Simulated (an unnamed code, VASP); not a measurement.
# Cross-check of Be16C7 (V_C) between VASP and the unnamed code

Wanted: the spread between two codes on one cell, functional and k mesh. The cell is taken from a series of runs on this material, whose earlier steps may have relaxed, scaled, displaced or heated it; both programs get it as it stands.

Calculated with the unnamed code; plane waves, with VASP 6.6.1 beside it; HSE06.

In doubt: a hybrid run on one k-point (step 3), which bears on gaps, levels and energies.

## Step 1: The starting structure

The cell holds 23 atoms: 16 Be and 7 C. Cell: a = 6.121 Å, b = 6.121 Å, c = 6.121 Å, α = 60.0°, β = 60.0°, γ = 60.0°. It derives from Be2C (Be2C (Fm-3m)). Nearest the centre at fractional (0.494, 0.543, 0.481): Be16 at 1.91 Å, Be14 at 1.93 Å, Be5 at 1.98 Å, Be9 at 2.02 Å, Be3 at 2.06 Å, Be1 at 2.09 Å, Be8 at 2.20 Å, Be12 at 2.61 Å. The cell carries charge −2.

As a file:

```xyz
23
Lattice="0.0000 4.3284 4.3284 4.3284 0.0000 4.3284 4.3284 4.3284 0.0000" Properties=species:S:1:pos:R:3 pbc="T T T"
Be    3.2650    3.2452    3.0600
Be    5.1120    5.0893    1.6424
Be    5.1310    5.9786    3.6631
Be    3.3783    3.0675    1.0285
Be    5.6551    2.9654    5.4152
Be    3.0068    1.3027    2.8078
Be    7.3651    5.0896    4.9109
Be    5.7258    3.2173    3.0154
Be    2.7257    5.1988    4.9666
Be    1.1658    3.6262    3.2368
Be    5.4879    7.3335    5.3116
Be    3.0660    5.6579    2.7969
Be    5.1381    1.3427    3.8286
Be    3.2668    3.0293    5.4656
Be    7.7609    7.8199    7.6596
Be    5.1341    5.1447    6.0091
C     4.5078    8.5313    4.5880
C     6.6326    6.6276    8.4569
C     2.3652    4.2665    6.3183
C     4.4869    2.2411    2.4018
C     0.1468    2.3964    2.2993
C     6.6132    4.2520    6.2730
C     2.4094    2.2272    4.1652
```

## Step 2: VASP: single point, HSE06

A single point takes one fixed geometry, so differences don't come from the geometry; what else differs is listed under the comparison.

Lines of VASP's logs that name or quote its potential files are left out.

The run reads the wave functions of an earlier VASP run, which isn't shown here.

INCAR reads:

```
SYSTEM = Be16C7
PREC = Accurate
ENCUT = 520
EDIFF = 1E-06
NELM = 100
ISMEAR = 0
SIGMA = 0.01
LREAL = Auto
ALGO = Normal
LHFCALC = .TRUE.
AEXX = 0.25
GGA = PE
HFSCREEN = 0.208
LASPH = .TRUE.
NELECT = 62
NBANDS = 54
PRECFOCK = Fast
LORBIT = 11
LWAVE = .FALSE.
LCHARG = .FALSE.
ISIF = 2
```

POSCAR reads:

```
Be16C7
1.0
    0.0000000000      4.3283941192      4.3283941192
    4.3283941192      0.0000000000      4.3283941192
    4.3283941192      4.3283941192      0.0000000000
Be C
16 7
Direct
    0.3511994496      0.3557647770      0.3985470774
    0.1871006298      0.1923513692      0.9886875422
    0.5210593104      0.3252418419      0.8601806348
    0.0828957007      0.1547128677      0.6257937130
    0.3148501408      0.9362448522      0.3702605018
    0.1274848699      0.5212035632      0.1734721523
    0.3044254436      0.8301496448      0.8714354537
    0.0585561349      0.6381073010      0.6847385650
    0.8594129080      0.2880435156      0.3416886850
    0.6581226779      0.0896854501      0.1796534987
    0.8267826390      0.4003756910      0.8674991530
    0.6224978998      0.0236727279      0.6846639831
    0.0038374731      0.8807021644      0.3063770797
    0.6039225652      0.6588080904      0.0959330994
    0.8916258640      0.8779917576      0.9150301716
    0.6953853402      0.6929234543      0.4932100898
    0.9947609057      0.0652095711      0.9762398060
    0.9763310861      0.9774874261      0.5548692581
    0.9494951021      0.5102445225      0.0361947169
    0.0180134488      0.5368698843      0.4997426030
    0.5254744229      0.0057426506      0.0281713049
    0.4518718384      0.9973935023      0.5304690051
    0.4600955689      0.5022090828      0.0544502858
```

KPOINTS reads:

```
Automatic mesh
0
Gamma
1 1 1
0 0 0
```

The projector-augmented-wave data sets are Be and C (PBE family, release 64).

The run is started by

```console
export OMP_NUM_THREADS=3
mpirun -np 1 vasp_gam
```

Numbers of over 12 decimals in the logs are rounded to 6 here.

Output:

```text
[banner, memory and clock lines left out]
running    1 mpi-ranks, on    1 nodes
 distrk:  each k-point on    1 cores,    1 groups
 distr:  one band on    1 cores,    1 groups
 Offloading initialized ...    1 GPUs detected
 POSCAR found type information on POSCAR BeC
 POSCAR found :  2 types and      23 ions
 LDA part: xc-table for (Slater+PW92), standard interpolation
 found WAVECAR, reading the header
 POSCAR, INCAR and KPOINTS ok, starting setup
 FFT: planning ... GRIDC
 FFT: planning ... GRID_SOFT
 FFT: planning ... GRID
 reading WAVECAR
 the WAVECAR file was read successfully
 initial charge from wavefunction
 entering main loop
       N       E                     dE             d eps       ncg     rms          rms(c)
DAV:   1    -0.113611701948E+03   -0.11361E+03   -0.14382E+00   120   0.654E+00    0.115E+00
DAV:   2    -0.113622110366E+03   -0.10408E-01   -0.41030E-02   128   0.805E-01    0.853E-01
DAV:   3    -0.113619385247E+03    0.27251E-02   -0.15079E-03   136   0.167E-01    0.496E-01
DAV:   4    -0.113618371297E+03    0.10139E-02   -0.47619E-04   136   0.965E-02    0.278E-01
DAV:   5    -0.113618041882E+03    0.32941E-03   -0.12669E-04   128   0.495E-02    0.157E-01
DAV:   6    -0.113617934975E+03    0.10691E-03   -0.40485E-05   122   0.282E-02    0.881E-02
DAV:   7    -0.113617901513E+03    0.33462E-04   -0.13861E-05   128   0.167E-02    0.486E-02
DAV:   8    -0.113617891441E+03    0.10072E-04   -0.38980E-06   128   0.923E-03    0.268E-02
DAV:   9    -0.113617888723E+03    0.27188E-05   -0.11915E-06    72   0.539E-03    0.151E-02
DAV:  10    -0.113617888227E+03    0.49575E-06   -0.62760E-07    72   0.377E-03
   1 F= -.11361789E+03 E0= -.11361789E+03  d E =-.471679E-12
```

OUTCAR, selected parts (step 2):

```text
NELECT = 62

 ion  position               nearest neighbor table
   1  0.351  0.356  0.399-  20 1.71  23 1.73  22 1.79   6 1.98   4 2.04  10 2.14
   2  0.187  0.192  0.989-  17 1.75  19 1.82  21 1.87   9 2.19   3 2.21  11 2.22  13 2.22   7 2.33
                             5 2.34
   3  0.521  0.325  0.860-  21 1.69  23 1.78  10 2.05  11 2.16   2 2.21  12 2.26
   4  0.083  0.155  0.626-  17 1.78  18 1.80  22 1.85  20 1.95   1 2.04   5 2.06  15 2.07   7 2.10
                            11 2.11   9 2.32
   5  0.315  0.936  0.370-  18 1.75  21 1.78  22 1.82   4 2.06  10 2.25  16 2.32  13 2.33   2 2.34

  LATTYP: Found a face centered cubic cell.
 ALAT       =     8.6567882384

 Subroutine GETGRP returns: Found  1 space group operations
 (whereof  1 operations were pure point group operations)

The static configuration has the point symmetry C_1 .

 Found      1 irreducible k-points:

   k-points           NKPTS =      1   k-points in BZ     NKDIM =      1   number of bands    NBANDS=     54

   dimension x,y,z NGX =    48 NGY =   48 NGZ =   48
   dimension x,y,z NGXF=    96 NGYF=   96 NGZF=   96

   ENCUT  =  520.0 eV  38.22 Ry    6.18 a.u.  11.38 11.38 11.38*2*pi/ulx,y,z

 k-points in reciprocal lattice and weights: Automatic mesh
   0.00000000  0.00000000  0.00000000       1.000

  exchange ACFDT corr.  =         0.00000000  see jH, gK, PRB 81, 115126

 average (electrostatic) potential at core
       1 -30.1495       2 -30.2701       3 -30.5682       4 -30.2342       5 -30.7525
       6 -30.1700       7 -29.9490       8 -30.0436       9 -30.3705      10 -30.2017
      11 -30.2118      12 -30.9021      13 -30.1661      14 -30.2548      15 -30.1067
      16 -30.6920      17 -41.6807      18 -42.1806      19 -42.1246      20 -41.8200
      21 -42.1408      22 -42.1990      23 -42.0697

 E-fermi :   7.1563

 k-point     1 :       0.0000    0.0000    0.0000
  band No.  band energies     occupation
    ...
     27       4.8016      2.00000
     28       5.0753      2.00000
     29       5.5705      2.00000
     30       6.4897      2.00000
     31       7.1081      2.00000
     32       9.2356      0.00000
     33      10.6636      0.00000
     34      11.1896      0.00000
     35      11.5612      0.00000
     36      11.8215      0.00000
    ...

  Total       41.7293997     23.1516589     31.9441527      2.9153412      3.2516285     -0.8313146
  in kB      412.2325959    228.7085005    315.5669885     28.7998071     32.1218914     -8.2123145
  external PRESSURE =     318.8360283 kB  Pullay stress =       0.0000000 kB

  energy-cutoff  :      520.00
  volume of cell :      162.18
      direct lattice vectors                 reciprocal lattice vectors
     0.000000000  4.328394119  4.328394119    -0.115516283  0.115516283  0.115516283
     4.328394119  0.000000000  4.328394119     0.115516283 -0.115516283  0.115516283
     4.328394119  4.328394119  0.000000000     0.115516283  0.115516283 -0.115516283

 POSITION                                       TOTAL-FORCE (eV/Angst)
 -----------------------------------------------------------------------------------
      3.26496      3.24520      3.06002        -0.005040     -0.040699     -0.014984
      5.11200      5.08927      1.64242        -0.043025     -0.057431     -0.039659
      5.13098      5.97855      3.66312         0.013391      0.045800     -0.077041
      3.37834      3.06749      1.02846         0.044779      0.047404     -0.021037
      5.65507      2.96543      5.41523         0.044560      0.003040      0.021724
      3.00683      1.30266      2.80778         0.000004     -0.015360      0.049665
      7.36513      5.08959      4.91089        -0.038169     -0.015388      0.035976
      5.72580      3.21727      3.01543         0.008199     -0.025263      0.000609
      2.72573      5.19884      4.96664        -0.039662      0.007440      0.033288
      1.16581      3.62623      3.23681         0.005917     -0.041824     -0.001518
      5.48786      7.33352      5.31162        -0.019157      0.077223      0.019960
      3.06596      5.65791      2.79688        -0.025123     -0.003720      0.019411
      5.13815      1.34273      3.82864        -0.038398      0.032897     -0.047048
      3.26682      3.02925      5.46560         0.003368     -0.007548      0.026960
      7.76091      7.81992      7.65960         0.040535     -0.021239     -0.016648
      5.13405      5.14471      6.00915         0.043989      0.032811      0.022546
      4.50780      8.53127      4.58797         0.008891      0.054258     -0.059381
      6.63264      6.62764      8.45690        -0.027925     -0.033580      0.027503
      2.36520      4.26645      6.31833         0.012818      0.017378     -0.003083
      4.48687      2.24105      2.40175         0.000062     -0.019817      0.002098
      0.14679      2.39640      2.29932        -0.007530     -0.033215      0.002263
      6.61319      4.25196      6.27299         0.002931      0.023691      0.012572
      2.40944      2.22716      4.16523         0.014585     -0.026858      0.005826
 -----------------------------------------------------------------------------------
    total drift:                               -0.003738     -0.007008     -0.006978

  FREE ENERGIE OF THE ION-ELECTRON SYSTEM (eV)
  ---------------------------------------------------
  free  energy   TOTEN  =      -113.6178882268 eV

  energy  without entropy=     -113.6178882268  energy(sigma->0) =     -113.61788823

 total charge
# of ion       s       p       d       tot
------------------------------------------
    1        0.449   0.973   0.000   1.422
    2        0.405   0.932   0.000   1.337
    3        0.468   0.843   0.000   1.311
    4        0.411   0.959   0.000   1.370
    5        0.424   0.860   0.000   1.284
    6        0.430   0.999   0.000   1.429
    7        0.429   0.985   0.000   1.414
    8        0.471   0.985   0.000   1.456
    9        0.440   0.936   0.000   1.376
   10        0.408   0.967   0.000   1.375
   11        0.407   0.959   0.000   1.365
   12        0.399   0.829   0.000   1.228
   13        0.410   0.957   0.000   1.368
   14        0.425   0.925   0.000   1.350
   15        0.411   0.951   0.000   1.362
   16        0.449   0.819   0.000   1.268
   17        0.812   1.852   0.000   2.664
   18        0.818   1.826   0.000   2.645
   19        0.820   1.798   0.000   2.618
   20        0.849   1.790   0.000   2.639
   21        0.841   1.774   0.000   2.615
   22        0.824   1.785   0.000   2.608
   23        0.823   1.783   0.000   2.606
--------------------------------------------------
tot         12.625  27.486   0.000  40.111
```

The run ends at a pressure of 31.88 GPa, with forces up to 0.091 eV/Å.

(Continued in part 2 of 2.)

[Lines on the potential files, build, host, timing and source positions are cut from VASP's logs without a mark.]

[Logs are printed without paths, hosts, clocks, repeated set-up lines and the standing remarks that a program may print on its own settings, such as how far it seeks lower states.]

[Hosts, paths, dates, database ids (printed as entryN), source tags and the programs' standing remarks are cut or masked in the printed files.]

[VASP runs that did not converge can be left out without a line of their own.]
